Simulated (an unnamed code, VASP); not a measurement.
# Rb2Mo3O10 (C2/c): VASP beside the unnamed code, part 2 of 2

One calculation is typed for both programs; each brings its own data sets. How far apart do they land? The structure shown is the start of the unnamed-code relaxation below; VASP solves that cell, so the two are compared at the walk's first step.

VASP 6.6.1 and the unnamed code.

So far: Starting point; the unnamed code: relaxation, PBE.

## 3. VASP: single point, PBE, start cell

Level of this step: PBE, no spin polarisation; plane waves and PAW (Rb_sv, Mo_sv, O) (VASP).

The same cell, functional, mesh and smearing now go to VASP, with its own data sets.

Lines of VASP's logs that name or quote its potential files are left out.

INCAR reads:

```
SYSTEM = Rb2Mo3O10
PREC = Accurate
ENCUT = 520
EDIFF = 1E-06
NELM = 120
ISMEAR = -1
SIGMA = 0.01
LREAL = .FALSE.
ALGO = Normal
GGA = PE
NBANDS = 144
LASPH = .TRUE.
LORBIT = 11
LWAVE = .FALSE.
LCHARG = .FALSE.
ISIF = 2
GGA_COMPAT = .FALSE.
EFERMI = MIDGAP
KPAR = 4
```

POSCAR reads:

```
Rb2Mo3O10
1.0
    7.0835770000     -4.0764930000      0.0000000000
    7.0835770000      4.0764930000      0.0000000000
   -1.2887700000      0.0000000000      9.0962150000
Rb Mo O
4 6 20
Direct
    0.5958012533      0.7678020443      0.6589383331
    0.2321979607      0.4041987517      0.8410617218
    0.4041987467      0.2321979657      0.3410617218
    0.7678020393      0.5958012583      0.1589383331
    0.8193943075      0.9649257780      0.9782121464
    0.0350742270      0.1806056975      0.5217879084
    0.1806056924      0.0350742320      0.0217879084
    0.9649257730      0.8193943126      0.4782121464
    0.7101030224      0.2898969826      0.7500000274
    0.2898969776      0.7101030274      0.2500000274
    0.6533796904      0.1079189280      0.8193928188
    0.8920810770      0.3466203146      0.6806072360
    0.3466203096      0.8920810820      0.1806072360
    0.1079189230      0.6533796954      0.3193928188
    0.0566694700      0.8932714267      0.0924101948
    0.1067285783      0.9433305350      0.4075898601
    0.9433305300      0.1067285833      0.9075898601
    0.8932714217      0.0566694750      0.5924101948
    0.6697389927      0.0490947332      0.1170620417
    0.9509052718      0.3302610123      0.3829380132
    0.3302610073      0.9509052768      0.8829380132
    0.0490947282      0.6697389977      0.6170620417
    0.8570459254      0.7411943884      0.9190672714
    0.2588056166      0.1429540796      0.5809327835
    0.1429540746      0.2588056216      0.0809327835
    0.7411943834      0.8570459304      0.4190672714
    0.5276784974      0.3689766476      0.6168080899
    0.6310233574      0.4723215076      0.8831919649
    0.4723215026      0.6310233624      0.3831919649
    0.3689766426      0.5276785024      0.1168080899
```

KPOINTS reads:

```
Automatic mesh
0
Gamma
4 4 3
0 0 0
```

Potentials, in the order of the species: Rb_sv, Mo_sv and O (PBE family, release 64).

Command:

```console
mpirun -np 4 vasp_std
```

Numbers of over 12 decimals in the logs are rounded to 6 here.

What it wrote:

```text
[banner, memory and clock lines left out]
running    4 mpi-ranks, on    1 nodes
 distrk:  each k-point on    1 cores,    4 groups
 distr:  one band on    1 cores,    1 groups

 POSCAR found type information on POSCAR RbMoO
 POSCAR found :  3 types and      30 ions
|                                                                             |
|               ----> ADVICE to this user running VASP <----                  |
|                                                                             |
|     You have a (more or less) 'large supercell' and for larger cells it     |
|     might be more efficient to use real-space projection operators.         |
|     Therefore, try LREAL= Auto in the INCAR file.                           |
|     Mind: For very accurate calculation, you might also keep the            |
|     reciprocal projection scheme (i.e. LREAL=.FALSE.).                      |
|                                                                             |

 LDA part: xc-table for (Slater+PW92), standard interpolation
 POSCAR, INCAR and KPOINTS ok, starting setup
 FFT: planning ... GRIDC
 FFT: planning ... GRID_SOFT
 FFT: planning ... GRID
 WAVECAR not read
 entering main loop
       N       E                     dE             d eps       ncg     rms          rms(c)
DAV:   1     0.225360933389E+04    0.22536E+04   -0.13689E+05  5256   0.159E+03
DAV:   2    -0.118746216510E+03   -0.23724E+04   -0.23094E+04  6056   0.417E+02
DAV:   3    -0.287549176810E+03   -0.16880E+03   -0.16755E+03  5856   0.113E+02
DAV:   4    -0.291685964464E+03   -0.41368E+01   -0.41213E+01  6144   0.171E+01
DAV:   5    -0.291909276975E+03   -0.22331E+00   -0.22323E+00  7336   0.298E+00    0.146E+02
DAV:   6    -0.243111358071E+03    0.48798E+02   -0.39453E+02  5144   0.627E+01    0.313E+01
DAV:   7    -0.237521559661E+03    0.55898E+01   -0.12908E+02  5128   0.397E+01    0.450E+01
DAV:   8    -0.231253398394E+03    0.62682E+01   -0.12403E+01  5288   0.146E+01    0.821E+00
DAV:   9    -0.231324967773E+03   -0.71569E-01   -0.34497E+00  6096   0.521E+00    0.343E+00
DAV:  10    -0.231265349285E+03    0.59618E-01   -0.25695E-01  5888   0.190E+00    0.159E+00
DAV:  11    -0.231276553480E+03   -0.11204E-01   -0.10023E-01  5824   0.981E-01    0.618E-01
DAV:  12    -0.231274225237E+03    0.23282E-02   -0.10878E-02  6104   0.450E-01    0.359E-01
DAV:  13    -0.231274514617E+03   -0.28938E-03   -0.50018E-03  5840   0.235E-01    0.136E-01
DAV:  14    -0.231274531894E+03   -0.17276E-04   -0.13197E-03  5736   0.123E-01    0.538E-02
DAV:  15    -0.231274596651E+03   -0.64757E-04   -0.21013E-04  5496   0.525E-02    0.341E-02
DAV:  16    -0.231274619560E+03   -0.22909E-04   -0.41539E-05  5504   0.249E-02    0.219E-02
DAV:  17    -0.231274623131E+03   -0.35717E-05   -0.19823E-05  5456   0.153E-02    0.791E-03
DAV:  18    -0.231274624484E+03   -0.13523E-05   -0.48241E-06  4552   0.811E-03    0.333E-03
DAV:  19    -0.231274624759E+03   -0.27577E-06   -0.95107E-07  2896   0.412E-03
   1 F= -.23127462E+03 E0= -.23127462E+03  d E =0.000000E+00
```

OUTCAR, selected parts (step 3):

```text
ion  position               nearest neighbor table
   1  0.596  0.768  0.659-  21 2.87  29 2.92  26 2.95  23 2.96  24 3.01  12 3.07  11 3.20  28 3.24
                            22 3.44  27 3.54   9 3.71   8 3.83   5 3.88   6 4.25  10 4.37   6 4.45
   2  0.232  0.404  0.841-  22 2.87  30 2.92  25 2.95  24 2.96  23 3.01  11 3.07  12 3.20  27 3.24
                            21 3.44  28 3.54   9 3.71   7 3.83   6 3.88   5 4.25  10 4.37   5 4.45
   3  0.404  0.232  0.341-  19 2.87  27 2.92  24 2.95  25 2.96  26 3.01  14 3.07  13 3.20  30 3.24
                            20 3.44  29 3.54  10 3.71   6 3.83   7 3.88   8 4.25   9 4.37   8 4.45
   4  0.768  0.596  0.159-  20 2.87  28 2.92  23 2.95  26 2.96  25 3.01  13 3.07  14 3.20  29 3.24
                            19 3.44  30 3.54  10 3.71   5 3.83   8 3.88   7 4.25   9 4.37   7 4.45
   5  0.819  0.965  0.978-  19 1.71  23 1.72  11 1.92  15 1.93  17 2.08   7 3.25   9 3.28   4 3.83
                             1 3.88   2 4.25   2 4.45   3 4.57
   6  0.035  0.181  0.522-  20 1.71  24 1.72  12 1.92  16 1.93  18 2.08   8 3.25   9 3.28   3 3.83
                             2 3.88   1 4.25   1 4.45   4 4.57
   7  0.181  0.035  0.022-  21 1.71  25 1.72  13 1.92  17 1.93  15 2.08   5 3.25  10 3.28   2 3.83
                             3 3.88   4 4.25   4 4.45   1 4.57
   8  0.965  0.819  0.478-  22 1.71  26 1.72  14 1.92  18 1.93  16 2.08   6 3.25  10 3.28   1 3.83
                             4 3.88   3 4.25   3 4.45   2 4.57
   9  0.710  0.290  0.750-  27 1.71  28 1.71  11 1.96  12 1.96  18 2.23  17 2.23   5 3.28   6 3.28
                             1 3.71   2 3.71   3 4.37   4 4.37
  10  0.290  0.710  0.250-  29 1.71  30 1.71  13 1.96  14 1.96  15 2.23  16 2.23   7 3.28   8 3.28
                             4 3.71   3 3.71   2 4.37   1 4.37
  11  0.653  0.108  0.819-   5 1.92   9 1.96   2 3.07   1 3.20
  12  0.892  0.347  0.681-   6 1.92   9 1.96   1 3.07   2 3.20
  13  0.347  0.892  0.181-   7 1.92  10 1.96   4 3.07   3 3.20
  14  0.108  0.653  0.319-   8 1.92  10 1.96   3 3.07   4 3.20
  15  0.057  0.893  0.092-   5 1.93   7 2.08  10 2.23
  16  0.107  0.943  0.408-   6 1.93   8 2.08  10 2.23
  17  0.943  0.107  0.908-   7 1.93   5 2.08   9 2.23
  18  0.893  0.057  0.592-   8 1.93   6 2.08   9 2.23
  19  0.670  0.049  0.117-   5 1.71   3 2.87   4 3.44
  20  0.951  0.330  0.383-   6 1.71   4 2.87   3 3.44
  21  0.330  0.951  0.883-   7 1.71   1 2.87   2 3.44
  22  0.049  0.670  0.617-   8 1.71   2 2.87   1 3.44
  23  0.857  0.741  0.919-   5 1.72   4 2.95   1 2.96   2 3.01
  24  0.259  0.143  0.581-   6 1.72   3 2.95   2 2.96   1 3.01
  25  0.143  0.259  0.081-   7 1.72   2 2.95   3 2.96   4 3.01
  26  0.741  0.857  0.419-   8 1.72   1 2.95   4 2.96   3 3.01
  27  0.528  0.369  0.617-   9 1.71   3 2.92   2 3.24   1 3.54
  28  0.631  0.472  0.883-   9 1.71   4 2.92   1 3.24   2 3.54
  29  0.472  0.631  0.383-  10 1.71   1 2.92   4 3.24   3 3.54
  30  0.369  0.528  0.117-  10 1.71   2 2.92   3 3.24   4 3.54

  LATTYP: Found a base centered monoclinic cell.
 ALAT       =    14.1671540000
 B/A-ratio  =     0.5754850974
 C/A-ratio  =     0.6484759839
 COS(beta)  =    -0.1402810172

 Subroutine GETGRP returns: Found  4 space group operations
 (whereof  2 operations were pure point group operations)

The static configuration has the point symmetry S_2 .
 The point group associated with its full space group is C_2h.

 Found     17 irreducible k-points:

   k-points           NKPTS =     17   k-points in BZ     NKDIM =     17   number of bands    NBANDS=    144

   dimension x,y,z NGX =    64 NGY =   64 NGZ =   70
   dimension x,y,z NGXF=   128 NGYF=  128 NGZF=  140

   ENCUT  =  520.0 eV  38.22 Ry    6.18 a.u.  15.20 15.20 17.08*2*pi/ulx,y,z

   NELECT =     240.0000    total number of electrons

 k-points in reciprocal lattice and weights: Automatic mesh
   0.00000000  0.00000000  0.00000000       0.021
   0.25000000  0.00000000  0.00000000       0.083
   0.50000000  0.00000000  0.00000000       0.042
   0.25000000  0.25000000  0.00000000       0.042
   0.50000000  0.25000000  0.00000000       0.083
  -0.25000000  0.25000000  0.00000000       0.042
   0.50000000  0.50000000  0.00000000       0.021
   0.00000000  0.00000000  0.33333333       0.042
   0.25000000  0.00000000  0.33333333       0.083
[...]
-0.25000000  0.50000000  0.33333333       0.083
  -0.25000000 -0.25000000  0.33333333       0.042

 average (electrostatic) potential at core
       1 -35.8930       2 -35.8930       3 -35.8930       4 -35.8930       5 -81.5577
       6 -81.5577       7 -81.5577       8 -81.5577       9 -81.6386      10 -81.6386
      11 -73.7125      12 -73.7125      13 -73.7125      14 -73.7125      15 -73.6327
      16 -73.6327      17 -73.6327      18 -73.6327      19 -73.7536      20 -73.7536
      21 -73.7536      22 -73.7536      23 -73.7249      24 -73.7249      25 -73.7249
      26 -73.7249      27 -73.7323      28 -73.7323      29 -73.7323      30 -73.7323

 E-fermi :   1.6823

 k-point     1 :       0.0000    0.0000    0.0000
  band No.  band energies     occupation
    ...
    116      -0.4003      2.00000
    117      -0.3744      2.00000
    118      -0.3379      2.00000
    119      -0.2722      2.00000
    120      -0.0614      2.00000
    121       3.4581      0.00000
    122       3.4638      0.00000
    123       3.6899      0.00000
    124       3.7059      0.00000
    125       3.7838      0.00000
    ...

 k-point     2 :       0.2500    0.0000    0.0000
  band No.  band energies     occupation
    ...
    116      -0.4252      2.00000
    117      -0.3748      2.00000
    118      -0.3226      2.00000
    119      -0.2727      2.00000
    120      -0.0721      2.00000
    121       3.4800      0.00000
    122       3.4964      0.00000
    123       3.6432      0.00000
    124       3.6601      0.00000
    125       3.7737      0.00000
    ...

 k-point     3 :       0.5000    0.0000    0.0000
  band No.  band energies     occupation
    ...
    116      -0.3780      2.00000
    117      -0.3631      2.00000
    118      -0.3629      2.00000
    119      -0.2317      2.00000
    120      -0.0942      2.00000
    121       3.5262      0.00000
    122       3.5487      0.00000
    123       3.5762      0.00000
    124       3.5976      0.00000
    125       3.7766      0.00000
    ...

  Total       11.8647798     12.5218746     13.2048570      0.0000000      0.0000000      0.5942586
  in kB       36.1859710     38.1900212     40.2730251      0.0000000      0.0000000      1.8124082
  external PRESSURE =      38.2163391 kB  Pullay stress =       0.0000000 kB

  energy-cutoff  :      520.00
  volume of cell :      525.33
      direct lattice vectors                 reciprocal lattice vectors
     7.083577000 -4.076493000  0.000000000     0.070585807 -0.122654448  0.010000739
     7.083577000  4.076493000  0.000000000     0.070585807  0.122654448  0.010000739
    -1.288770000  0.000000000  9.096215000     0.000000000  0.000000000  0.109935836

 POSITION                                       TOTAL-FORCE (eV/Angst)
 -----------------------------------------------------------------------------------
      8.80997      0.70116      5.99384        -0.009132      0.024768     -0.015715
      3.42403      0.70116      7.65048         0.009132      0.024768      0.015715
      4.06841     -0.70116      3.10237         0.009132     -0.024768      0.015715
      9.45435     -0.70116      1.44574        -0.009132     -0.024768     -0.015715
     11.37868      0.59326      8.89803         0.583894     -0.015188     -0.220480
      0.85532      0.59326      4.74629        -0.583894     -0.015188      0.220480
      1.49971     -0.59326      0.19819        -0.583894      0.015188      0.220480
     12.02306     -0.59326      4.34992         0.583894      0.015188     -0.220480
      6.11700     -1.71297      6.82216         0.000000     -0.771306      0.000000
      6.76138      1.71297      2.27405         0.000000      0.771306      0.000000
      4.33671     -2.22357      7.45337        -0.189597      0.128562     -0.110552
      7.89729     -2.22357      6.19095         0.189597      0.128562      0.110552
      8.54168      2.22357      1.64284         0.189597     -0.128562      0.110552
      4.98109      2.22357      2.90527        -0.189597     -0.128562     -0.110552
      6.60988      3.41040      0.84058        -0.046988     -0.048727      0.077139
      6.91288      3.41040      3.70752         0.046988     -0.048727     -0.077139
      6.26850     -3.41040      8.25563         0.046988      0.048727     -0.077139
      5.96550     -3.41040      5.38869        -0.046988      0.048727      0.077139
      4.94105     -2.53005      1.06482        -0.284471      0.447054      0.564847
      8.58172     -2.53005      3.48329         0.284471      0.447054     -0.564847
      7.93734      2.53005      8.03139         0.284471     -0.447054     -0.564847
      4.29666      2.53005      5.61293        -0.284471     -0.447054      0.564847
     10.13679     -0.47227      8.36003        -0.532072     -0.457115     -0.227815
      2.09721     -0.47227      5.28429         0.532072     -0.457115      0.227815
      2.74159      0.47227      0.73618         0.532072      0.457115      0.227815
     10.78118      0.47227      3.81193        -0.532072      0.457115     -0.227815
      5.55660     -0.64695      5.61062        -0.289141      0.521345     -0.593991
      6.67740     -0.64695      8.03370         0.289141      0.521345      0.593991
      7.32178      0.64695      3.48560         0.289141     -0.521345      0.593991
      6.20099      0.64695      1.06251        -0.289141     -0.521345     -0.593991
 -----------------------------------------------------------------------------------
    total drift:                               -0.000345     -0.000480     -0.004743

  FREE ENERGIE OF THE ION-ELECTRON SYSTEM (eV)
  ---------------------------------------------------
  free  energy   TOTEN  =      -231.2746247594 eV

  energy  without entropy=     -231.2746247594  energy(sigma->0) =     -231.27462476

 total charge
# of ion       s       p       d       tot
------------------------------------------
    1        1.936   5.359   0.018   7.314
    2        1.936   5.359   0.018   7.314
    3        1.936   5.359   0.018   7.314
    4        1.936   5.359   0.018   7.314
    5        2.446   6.367   3.992  12.805
    6        2.446   6.367   3.992  12.805
    7        2.446   6.367   3.992  12.805
    8        2.446   6.367   3.992  12.805
    9        2.436   6.369   3.913  12.717
   10        2.436   6.369   3.913  12.717
   11        1.576   3.467   0.000   5.043
   12        1.576   3.467   0.000   5.043
   13        1.576   3.467   0.000   5.043
   14        1.576   3.467   0.000   5.043
   15        1.569   3.500   0.000   5.069
   16        1.569   3.500   0.000   5.069
   17        1.569   3.500   0.000   5.069
   18        1.569   3.500   0.000   5.069
   19        1.598   3.403   0.000   5.001
   20        1.598   3.403   0.000   5.001
   21        1.598   3.403   0.000   5.001
   22        1.598   3.403   0.000   5.001
   23        1.595   3.415   0.000   5.010
   24        1.595   3.415   0.000   5.010
   25        1.595   3.415   0.000   5.010
   26        1.595   3.415   0.000   5.010
   27        1.600   3.401   0.000   5.001
   28        1.600   3.401   0.000   5.001
   29        1.600   3.401   0.000   5.001
   30        1.600   3.401   0.000   5.001
--------------------------------------------------
tot         54.147 128.389  23.868 206.404

[... 3 further parts left out ...]
```

The run ends at a pressure of 3.82 GPa, with forces up to 0.84 eV/Å.

## 4. Comparison

Known differences besides the potentials themselves: the cutoff is 420 eV in the unnamed code and 520 eV in VASP. Total energies have different zeros and are not compared.

Forces on 9 of the 30 atoms, those with the largest forces and the largest differences (eV/Å; atoms numbered as in POSCAR):

| atom | unnamed code x, y, z | VASP x, y, z |
| --- | --- | --- |
| Mo9 | 0.000, -0.667, 0.000 | 0.000, -0.771, 0.000 |
| Mo10 | 0.000, 0.667, 0.000 | 0.000, 0.771, 0.000 |
| O19 | -0.240, 0.398, 0.494 | -0.284, 0.447, 0.565 |
| O21 | 0.240, -0.398, -0.494 | 0.284, -0.447, -0.565 |
| O22 | -0.240, -0.398, 0.494 | -0.284, -0.447, 0.565 |
| O27 | -0.265, 0.458, -0.535 | -0.289, 0.521, -0.594 |
| O28 | 0.265, 0.458, 0.535 | 0.289, 0.521, 0.594 |
| O29 | 0.265, -0.458, 0.535 | 0.289, -0.521, 0.594 |
| O30 | -0.265, -0.458, -0.535 | -0.289, -0.521, -0.594 |

The forces differ by 42 meV/Å r.m.s., which is 12.2 % of the r.m.s. force of 0.341 eV/Å (both taken over all components).

## 5. Summary of results

```
r.m.s. force difference (single point, PBE, start cell) : 12 % of the r.m.s. force
```

In words: The r.m.s. force difference is 12 % of the r.m.s. force (single point, PBE, start cell), beyond the 3 % picked in this series as the mark of a large difference. What causes the difference of the single point, PBE, start cell pair stays open here. Such differences can come from data sets, numerical settings and the points named under the comparisons, not from the functional's error against experiment.

[Lines on the potential files, build, host, timing and source positions are cut from VASP's logs without a mark.]

[Logs are printed without paths, hosts, clocks, repeated set-up lines and the standing remarks that a program may print on its own settings, such as how far it seeks lower states.]

[Hosts, paths, dates, database ids (printed as entryN), source tags and the programs' standing remarks are cut or masked in the printed files.]

[VASP runs that did not converge can be left out without a line of their own.]
